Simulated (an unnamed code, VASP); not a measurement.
## Cross-check of CdHg between VASP and the unnamed code

Aim: how closely do two programs agree when they are given the same cell, functional and k mesh? The cell is invented: As first built, before any earlier steps moved the atoms (in the runner's words): it takes the Hg structure with some of its atoms replaced by other elements, volume scaled by an estimate. It may not be a known or stable phase. The cell is taken from a series of VASP runs on this material, whose earlier steps may have relaxed, scaled or displaced it; both programs get it as it stands.

Program: the unnamed code. Level of theory: plane waves, with VASP 6.6.1 beside it; band structure at PBE with D3(BJ) and band structure at PBE with D3(BJ), spin-orbit coupling. Results are calculated unless marked as measured.

## Step 1: Set-up

The structure is trigonal, space group R-3m (No. 166). Conventional cell: a = 3.384 Å, b = 3.384 Å, c = 13.730 Å, α = 90.00°, β = 90.00°, γ = 120.00°. Nearest to Hg lie 6 Cd at 3.01 Å. Nearest to Cd lie 6 Hg at 3.01 Å. As first built, before any earlier steps moved the atoms (in the runner's words): sites of the Hg structure (space group 225) filled with other elements, volume scaled by an estimate. Farther neighbours are not listed.

Structure file:

```cif
data_structure
_symmetry_space_group_name_H-M 'P 1'
_symmetry_Int_Tables_number 1
_cell_length_a 4.9762
_cell_length_b 4.9762
_cell_length_c 4.9762
_cell_angle_alpha 39.751
_cell_angle_beta 39.751
_cell_angle_gamma 39.751
_cell_volume 45.38
loop_
_atom_site_label
_atom_site_type_symbol
_atom_site_fract_x
_atom_site_fract_y
_atom_site_fract_z
_atom_site_occupancy
Hg1 Hg 0.00000 0.00000 0.00000 1
Cd2 Cd 0.50000 0.50000 0.50000 1
```

## Step 2: VASP: band structure, PBE with D3(BJ)

A single point gives forces, pressure and levels at one fixed geometry, so differences don't come from the geometry; what else differs is listed under the comparison.

Lines of VASP's logs that name or quote its potential files are left out.

Contents of INCAR:

```
SYSTEM = CdHg
PREC = Accurate
ENCUT = 400
EDIFF = 1E-06
NELM = 100
ISMEAR = 1
SIGMA = 0.2
LREAL = .FALSE.
ALGO = Normal
GGA = PE
IVDW = 12
NBANDS = 24
LORBIT = 11
LWAVE = .FALSE.
LCHARG = .FALSE.
```

Contents of POSCAR:

```
CdHg
1.0
    1.6918215159      0.9767734749      4.5767324631
   -1.6918215159      0.9767734749      4.5767324631
    0.0000000000     -1.9535469497      4.5767324631
Hg Cd
1 1
Direct
    0.0000000000      0.0000000000      0.0000000000
    0.5000000000      0.5000000000      0.5000000000
```

Contents of KPOINTS:

```
Automatic mesh
0
Gamma
9 9 9
0 0 0
```

Contents of KPOINTS_OPT:

```
Line mode
16
Line-mode
Reciprocal
  0.00000000   0.00000000   0.00000000 GAMMA
  0.50000000   0.00000000   0.00000000 L

  0.50000000   0.00000000   0.00000000 L
  0.50000000   0.19703252  -0.19703252 B1

  0.80296748   0.50000000   0.19703252 B
  0.50000000   0.50000000   0.50000000 Z

  0.50000000   0.50000000   0.50000000 Z
  0.00000000   0.00000000   0.00000000 GAMMA

  0.00000000   0.00000000   0.00000000 GAMMA
  0.34851626   0.00000000  -0.34851626 X

  0.65148374   0.34851626   0.00000000 Q
  0.50000000   0.50000000   0.00000000 F

  0.50000000   0.50000000   0.00000000 F
  0.65148374   0.65148374   0.19703252 P1

  0.65148374   0.65148374   0.19703252 P1
  0.50000000   0.50000000   0.50000000 Z

  0.50000000   0.00000000   0.00000000 L
  0.80296748   0.34851626   0.34851626 P
```

The projector-augmented-wave data sets are Hg and Cd (PBE family, release 64).

Started as:

```sh
> mpirun -np 1 vasp_std
```

Numbers of over 12 decimals in the logs are rounded to 6 here.

The program printed:

```text
[banner, memory and clock lines left out]
running    1 mpi-ranks, on    1 nodes
 distrk:  each k-point on    1 cores,    1 groups
 distr:  one band on    1 cores,    1 groups

 POSCAR found type information on POSCAR HgCd
 POSCAR found :  2 types and       2 ions
 LDA part: xc-table for (Slater+PW92), standard interpolation
 POSCAR, INCAR and KPOINTS ok, starting setup
 FFT: planning ... GRIDC
 FFT: planning ... GRID_SOFT
 FFT: planning ... GRID
 WAVECAR not read
 entering main loop
       N       E                     dE             d eps       ncg     rms          rms(c)
DAV:   1     0.162134205677E+03    0.16213E+03   -0.10697E+04  4264   0.801E+02
DAV:   2     0.304769376974E+01   -0.15909E+03   -0.15049E+03  4800   0.251E+02
DAV:   3    -0.956401777549E+00   -0.40041E+01   -0.39979E+01  4832   0.442E+01
DAV:   4    -0.962091488127E+00   -0.56897E-02   -0.56896E-02  4720   0.173E+00
DAV:   5    -0.962107130018E+00   -0.15642E-04   -0.15642E-04  4984   0.830E-02    0.504E+00
DAV:   6    -0.876008587643E+00    0.86099E-01   -0.15558E-01  4936   0.402E+00    0.383E+00
DAV:   7    -0.870225845643E+00    0.57827E-02   -0.24069E-02  4968   0.131E+00    0.164E+00
DAV:   8    -0.870273750763E+00   -0.47905E-04   -0.38522E-03  4496   0.583E-01    0.109E-01
DAV:   9    -0.870300033860E+00   -0.26283E-04   -0.30493E-05  4864   0.486E-02    0.435E-02
DAV:  10    -0.870342858824E+00   -0.42825E-04   -0.41345E-05  4600   0.432E-02    0.743E-03
DAV:  11    -0.870342560546E+00    0.29828E-06   -0.52507E-07  3384   0.591E-03
   1 F= -.17541665E+01 E0= -.17538415E+01  d E =-.975224E-03
 Start KPOINTS_OPT (optional k-point list driver)
k-point batch [1-85\144]
       N       E                     dE             ncg
DAV:   1     0.527082209741E+04   -0.36631E+05     4208
DAV:   2    -0.864120914945E+04   -0.13912E+05     4608
DAV:   3    -0.898807067129E+04   -0.34686E+03     4976
DAV:   4    -0.898861035155E+04   -0.53968E+00     4552
DAV:   5    -0.898861187328E+04   -0.15217E-02     5016
DAV:   6    -0.898861188024E+04   -0.69594E-05     3672
DAV:   7    -0.898861188067E+04   -0.43015E-06     3648
k-point batch [86-144\144]
       N       E                     dE             ncg
DAV:   1     0.150109616050E+05   -0.39752E+05     2920
DAV:   2     0.561863984124E+04   -0.93923E+04     3312
DAV:   3     0.536944260438E+04   -0.24920E+03     3336
DAV:   4     0.536907835379E+04   -0.36425E+00     3456
DAV:   5     0.536907731597E+04   -0.10378E-02     3408
DAV:   6     0.536907731124E+04   -0.47274E-05     2584
DAV:   7     0.536907731088E+04   -0.35972E-06     2416
```

From OUTCAR (step 2):

```text
ion  position               nearest neighbor table
   1  0.000  0.000  0.000-   2 3.01   2 3.01   2 3.01   2 3.01   2 3.01   2 3.01
   2  0.500  0.500  0.500-   1 3.01   1 3.01   1 3.01   1 3.01   1 3.01   1 3.01

  LATTYP: Found a trigonal (rhomboedric) cell.
 ALAT       =     4.9762261305
 COS(alpha) =     0.7688260634

 Subroutine GETGRP returns: Found 12 space group operations
 (whereof 12 operations were pure point group operations)

The static configuration has the point symmetry D_3d.

 Found     85 irreducible k-points:

   k-points           NKPTS =     85   k-points in BZ     NKDIM =     85   number of bands    NBANDS=     24

   dimension x,y,z NGX =    32 NGY =   32 NGZ =   32
   dimension x,y,z NGXF=    64 NGYF=   64 NGZF=   64

   ENCUT  =  400.0 eV  29.40 Ry    5.42 a.u.   8.11  8.11  8.11*2*pi/ulx,y,z

   NELECT =      24.0000    total number of electrons

 k-points in reciprocal lattice and weights: Automatic mesh
   0.00000000  0.00000000  0.00000000       0.001
   0.11111111 -0.00000000  0.00000000       0.008
   0.22222222  0.00000000  0.00000000       0.008
   0.33333333  0.00000000 -0.00000000       0.008
   0.44444444  0.00000000  0.00000000       0.008
   0.11111111  0.11111111  0.00000000       0.008
   0.22222222  0.11111111  0.00000000       0.016
   0.33333333  0.11111111 -0.00000000       0.016
   0.44444444  0.11111111 -0.00000000       0.016
[...]
0.44444444  0.44444444  0.44444444       0.003
  -0.44444444  0.44444444  0.44444444       0.008

 average (electrostatic) potential at core
       1 -40.8615       2 -39.2485

 E-fermi :   2.7857

 k-point     1 :       0.0000    0.0000    0.0000
  band No.  band energies     occupation
    ...
      8      -4.1632      2.00000
      9      -4.1632      2.00000
     10      -3.6868      2.00000
     11      -3.6868      2.00000
     12       2.0230      2.00000
     13       3.8244     -0.00000
     14      12.7125      0.00000
     15      12.7125      0.00000
     16      14.2044      0.00000
     17      15.3811      0.00000
    ...

 k-point     2 :       0.1111   -0.0000    0.0000
  band No.  band energies     occupation
    ...
      8      -4.1984      2.00000
      9      -4.0977      2.00000
     10      -3.8381      2.00000
     11      -3.7318      2.00000
     12       2.2201      2.00047
     13       4.1723     -0.00000
     14      10.7166      0.00000
     15      12.2767      0.00000
     16      13.8818      0.00000
     17      14.0308      0.00000
    ...

 k-point     3 :       0.2222    0.0000    0.0000
  band No.  band energies     occupation
    ...
      8      -4.1639      2.00000
      9      -4.0564      2.00000
     10      -3.9319      2.00000
     11      -3.8419      2.00000
     12       2.6280      1.97413
     13       5.2694     -0.00000
     14       7.4715      0.00000
     15      11.2959      0.00000
     16      11.4619      0.00000
     17      13.4456      0.00000
    ...

 Edisp (eV)   -0.88382

  Total       0.00814     0.00814     0.02390     0.00000     0.00000     0.00000
  in kB       0.28735     0.28735     0.84396     0.00000     0.00000     0.00000
  external pressure =        0.47 kB  Pullay stress =        0.00 kB

  energy-cutoff  :      400.00
  volume of cell :       45.38
      direct lattice vectors                 reciprocal lattice vectors
     1.691821516  0.976773475  4.576732463     0.295539450  0.170629804  0.072832165
    -1.691821516  0.976773475  4.576732463    -0.295539450  0.170629804  0.072832165
     0.000000000 -1.953546950  4.576732463     0.000000000 -0.341259608  0.072832165

 POSITION                                       TOTAL-FORCE (eV/Angst)
 -----------------------------------------------------------------------------------
      0.00000      0.00000      0.00000        -0.000000     -0.000000      0.000000
      0.00000      0.00000      6.86510         0.000000      0.000000     -0.000000
 -----------------------------------------------------------------------------------
    total drift:                               -0.000000      0.000000     -0.000000

  FREE ENERGIE OF THE ION-ELECTRON SYSTEM (eV)
  ---------------------------------------------------
  free  energy   TOTEN  =        -1.7541665290 eV

  energy  without entropy=       -1.7531913053  energy(sigma->0) =       -1.75384145

 total charge
# of ion       s       p       d       tot
------------------------------------------
    1        0.877   0.323   9.298  10.498
    2        0.538   0.248   9.504  10.290
--------------------------------------------------
tot          1.415   0.571  18.802  20.788

[... 3 further parts left out ...]
```

The run ends at a pressure of 0.05 GPa.

## Step 3: unnamed code: band structure, PBE with D3(BJ)

The unnamed code runs on its default PAW (the set named soft_2) files.

The same cell, functional, mesh and smearing now go to the unnamed code, which takes its cutoff from its data sets.

Contents of input.yaml:

```yaml
crystal:
  lattice:
    - [1.6918215159, 0.9767734749, 4.5767324631]
    - [-1.6918215159, 0.9767734749, 4.5767324631]
    - [0.0, -1.9535469497, 4.5767324631]
  atoms:
    - { symbol: Hg, position: [0.0, 0.0, 0.0] }
    - { symbol: Cd, position: [0.5, 0.5, 0.5] }
hamiltonian:
  xc: pbe
  pseudopotentials: { kind: paw }
  dispersion: d3bj
kpoints:
  mp_grid: { grid: [9, 9, 9] }
  band_path:
    path:
      - [0.0, 0.0, 0.0]
      - [0.13333, 0.0, 0.0]
      - [0.3, 0.0, 0.0]
      - [0.46667, 0.0, 0.0]
      - [0.5, 0.03941, -0.03941]
      - [0.5, 0.10508, -0.10508]
      - [0.5, 0.17076, -0.17076]
      - [0.76257, 0.5, 0.23743]
      - [0.66158, 0.5, 0.33842]
      - [0.56059, 0.5, 0.43941]
      - [0.46667, 0.46667, 0.46667]
      - [0.3, 0.3, 0.3]
      - [0.13333, 0.13333, 0.13333]
      - [0.0, 0.0, 0.0]
      - [0.11617, 0.0, -0.11617]
      - [0.20911, 0.0, -0.20911]
      - [0.32528, 0.0, -0.32528]
      - [0.62119, 0.37881, 0.0]
      - [0.57069, 0.42931, 0.0]
      - [0.5202, 0.4798, 0.0]
      - [0.5202, 0.5202, 0.02627]
      - [0.57069, 0.57069, 0.09195]
      - [0.62119, 0.62119, 0.15763]
      - [0.64138, 0.64138, 0.21723]
      - [0.59089, 0.59089, 0.31822]
      - [0.5404, 0.5404, 0.41921]
      - [0.5, 0.0, 0.0]
      - [0.60099, 0.11617, 0.11617]
      - [0.70198, 0.23234, 0.23234]
      - [0.80297, 0.34852, 0.34852]
    npoints: 1
scf:
  occupations: { method: methfessel_paxton, width: 0.2 }
  n_extra_bands: 7
output:
  forces: true
  stress: true
  eigenvalues: true
  write_density: true
  write_potential: true
  elf: true
  volumetric_format: npy
```

Started as:

```sh
> dft run input.yaml --threads 2 --pin off --max-ram 4608MiB --backend cpu --events-out ev --progress --plain --runs-dir out
```

The program printed:

```text
basis.fft_grid_basis auto: the FFT boxes are laid along the combinations [[1, -1, 0], [0, 1, 0], [0, -1, 1]] of the cell's own vectors, 3.384, 4.976 and 3.384 Å long. The dense box has 24×36×24 points. Along the cell's own vectors, as sized, it would have 36×36×36, 2.25 times as many. Of the 12 symmetry operations that the crystal satisfies within crystal.symmetry.tolerance (time reversal apart; of a slab, those that [...]
scf.n_extra_bands = 7 over 20 filled bands (N_el = 40.0): the run solves 27 bands
Engine: dft, aarch64-unknown-linux-gnu
Pseudopotentials: kind: paw
Pseudopotential: Hg, paw, valence charge 20, recommended cutoff 420 eV (normal), Hg.paw
Pseudopotential: Cd, paw, valence charge 20, recommended cutoff 420 eV (normal), Cd.paw
Functional definition: PBE
  parameter kappa = 0.804
  parameter beta = 0.066725
  exchange = pbe_x(kappa = kappa, mu = beta*pi^2/3)
  correlation = pbe_c(beta = beta)
Crystal: 2 atoms, lattice volume = 45.379 Å³
Basis set: ecut = 420 eV, 897 PW (Γ), FFT grids on a1−a2, a2, −a2+a3, exchange–correlation on 48×72×48 points (8 copies of the dense FFT grid, shifted against one another)
Bands: 27, of which v1, the nominal top of the filled ones, is band 20 counted from 1 (19 counted from 0)
Symmetry: 12 space group operations
Space group: R-3m (ITA 166), of the structure as read, at distance tolerance 3.6e-5 Å
k-points: 85 of 729
Non-local potential: Hg, projectors of the file, l = 0: 3, l = 1: 2, l = 2: 2, l = 3: 1
Non-local potential: Cd, projectors of the file, l = 0: 3, l = 1: 2, l = 2: 2, l = 3: 1
PAW form: soft (Blöchl's): semilocal exchange-correlation on the pseudo side does not see the compensation charge
PAW one-centre angular grid: Hg, 590 points (default); XC on 64 Gauss nodes
PAW one-centre angular grid: Cd, 590 points (default); XC on 64 Gauss nodes
Initial density: superposition of atomic densities (neutral atoms: chi_scale 0, normalization atom), corrected by the library's trained network
Initial wavefunctions: pseudopotential atomic-orbital guess
Functional: x = pbe(κ = 0.804, μ = 0.219515), c = pbe(β = 0.066725)
SCF iter   1: F=—  HF=-22068.749421 eV  |F-HF|=—  |Δ(HF+E_count)|=         —  Δρ=1.35e-3  dr2=1.18e-3  ethr=1.77e-3  ⟨swp⟩=5.3  Hψ=9180  notcnv=0  defer=7
preconditioner: auto → Kerker (q_TF=auto, 2.672 Å⁻¹)  [metal: Δε(μ)=0.054 eV  Ē_g=14.898 eV  σ=0.200 eV  W_gap=0.22  n_scr=14 (ndim 8)  ℏωp=27.0 eV  f_vac=0.000  D(μ)=0.73/eV (n_scr^D=2)]
SCF iter   2: F=—  HF=-22068.750036 eV  |F-HF|=—  |Δ(HF+E_count)|=   6.15e-4  S|Δr|=    0.00e0  Δρ=8.43e-4  dr2=4.57e-4  ethr=2.94e-6  ⟨swp⟩=2.2  Hψ=3922  notcnv=0  defer=7
SCF iter   3: F=—  HF=-22068.749959 eV  |F-HF|=—  |Δ(HF+E_count)|=   7.71e-5  S|Δr|=    0.00e0  Δρ=2.30e-4  dr2=3.72e-5  ethr=1.14e-6  ⟨swp⟩=2.5  Hψ=3003  notcnv=0  defer=7
SCF iter   4: F=—  HF=-22068.749956 eV  |F-HF|=—  |Δ(HF+E_count)|=   2.73e-6  S|Δr|=    0.00e0  Δρ=7.60e-5  dr2=4.19e-6  ethr=9.29e-8  ⟨swp⟩=2.0  Hψ=3099  notcnv=0  defer=7
SCF iter   5: F=—  HF=-22068.749956 eV  |F-HF|=—  |Δ(HF+E_count)|=   5.13e-7  S|Δr|=    0.00e0  Δρ=2.26e-5  dr2=5.43e-7  ethr=1.05e-8  ⟨swp⟩=2.4  Hψ=3304  notcnv=0  defer=7
SCF iter   6: F=-22068.749956 eV  HF=-22068.749956 eV  |F-HF|=2.45e-8  |Δ(HF+E_count)|=   1.51e-7  S|Δr|=    0.00e0  Δρ=7.08e-6  dr2=3.47e-8  ethr=2.50e-10  ⟨swp⟩=11.2  Hψ=15288  notcnv=0
SCF 1 converged in 6 iterations: F = -22068.749956 eV  dr2 = 3.47e-8
  greatest PAW one-centre occupation: 1.000 electrons in one spin orbital (limit 2), on the Hg atom at site 0 (counted from 0), in its partial waves of l = 0
NSCF: frozen V_eff on 30 k-points
SCF converged after 6 iterations
Stability not checked: this state was not tested for a lower state beside it, because cold or Methfessel-Paxton smearing, or corrected tetrahedra, fill the levels in a way that the test cannot read (fill_not_monotonic; see scf.lower_state_search)
Free energy (F): -22068.749956 eV
Harris-Foulkes:  -22068.749956 eV  (|F-HF|=2.45e-8)
Internal energy: -22068.748981 eV  (E = F + TS)
E sigma→0 (E₀):  -22068.749712 eV
Entropy (-TS):   -0.000975 eV (-0.487 meV/atom)
Fermi energy:    14.657224 eV
Step filling:    the computed levels leave a gap of 0.0236 eV = 0.1 smearing widths at the electron count; against every level under it full and every level over it empty, smearing changes F+E_penalty+E_count by -0.422 meV and its σ→0 estimate by -0.178 meV
--- Per-component energies (eV) ---
  E_band       = -784.415200
  E_kinetic    = 1109.707754
  E_local      = -5472.320819  (includes V_loc(G=0)·N_el)
  E_nonlocal   = 103.805027
  E_hartree    = 2470.160041
  E_xc         = -398.295535
  E_vxc        = -485.471659  (∫ρ·V_xc dr)
  E_paw        = -14026.655896  (= ΣΔE_a)
  E_vpaw       = -980.466360  (= ΣTr[D̂ρ^β])
  E_aug_tail   = 0.000943  (compensation charges beyond the density's cutoff)
  E_ewald      = -5854.266434
  E_disp       = -0.884061  (pairwise vdW)
  E_smearing   = -0.000975  (= −TS)
  E_closure    = 0.000000  (closes the sum)
  Σ components = -22068.749956   (vs F -22068.749956, Δ=0.00e0)
--- Forces (eV/Å), atoms counted from 1 ---
  atom   1  Hg    -0.00000000     0.00000000    -0.00000000
  atom   2  Cd     0.00000000     0.00000000    -0.00000000
  max |Σ_I F_I| component: 7.15e-29 eV/Å
--- Stress (GPa, compression-positive) ---
        0.182186      -0.000000       0.000000
       -0.000000       0.182186      -0.000000
        0.000000      -0.000000       0.066860
  P = ⅓ Tr σ = 0.1437 GPa (1.437 kbar)
--- Band table (eV; the first three rows and the last of 85) ---
  k-point 0: bands = [... 16 lower, 7.7086, 8.1900, 8.1900, 13.8905, 15.7101, 24.4425, 24.4425, 25.6663, ... 3 higher]
  k-point 1: bands = [... 16 lower, 7.7740, 8.0383, 8.1445, 14.0908, 16.0516, 22.5179, 24.0423, 25.4598, ... 3 higher]
  k-point 2: bands = [... 16 lower, 7.8170, 7.9403, 8.0327, 14.5000, 17.1373, 19.3253, 23.0992, 23.2683, ... 3 higher]
  k-point 84: bands = [... 16 lower, 7.6584, 7.9129, 8.1020, 8.9883, 22.4175, 23.9965, 24.6470, 25.1430, ... 3 higher]
```

The job ended after 3.4 s (2 threads of Arm Neoverse V2, shared host; peak memory 0.37 GiB; 6.3 s of CPU time).

## Step 4: Differences

Known differences besides the potentials themselves: the data sets hold 40 valence electrons in the unnamed code (default PAW (the set named soft_2) files) and 24 in VASP; the cutoff is 420 eV in the unnamed code and 400 eV in VASP; VASP leaves aspherical gradient terms in its spheres out (LASPH is not set), the unnamed code keeps them. Total energies have different zeros and are not compared.

Both answers:

```csv
quantity,unnamed code,VASP,difference
pressure (GPa),0.14,0.05,+0.10
pressure without the unnamed code's Pulay correction (GPa),0.08,0.05,+0.04
```

Levels from 3 eV below to 2 eV above the Fermi level differ by 6 meV r.m.s. and 14 meV at most; each VASP level is matched to the nearest of the unnamed code, which flatters the figure a little. The unnamed code's pressure holds a Pulay correction of 0.06 GPa; VASP's holds none.

[end of part 1 of 2]

[Lines on the potential files, build, host, timing and source positions are cut from VASP's logs without a mark.]

[Logs are printed without paths, hosts, clocks, repeated set-up lines and the standing remarks that a program may print on its own settings, such as how far it seeks lower states.]

[Hosts, paths, dates, database ids (printed as entryN), source tags and the programs' standing remarks are cut or masked in the printed files.]
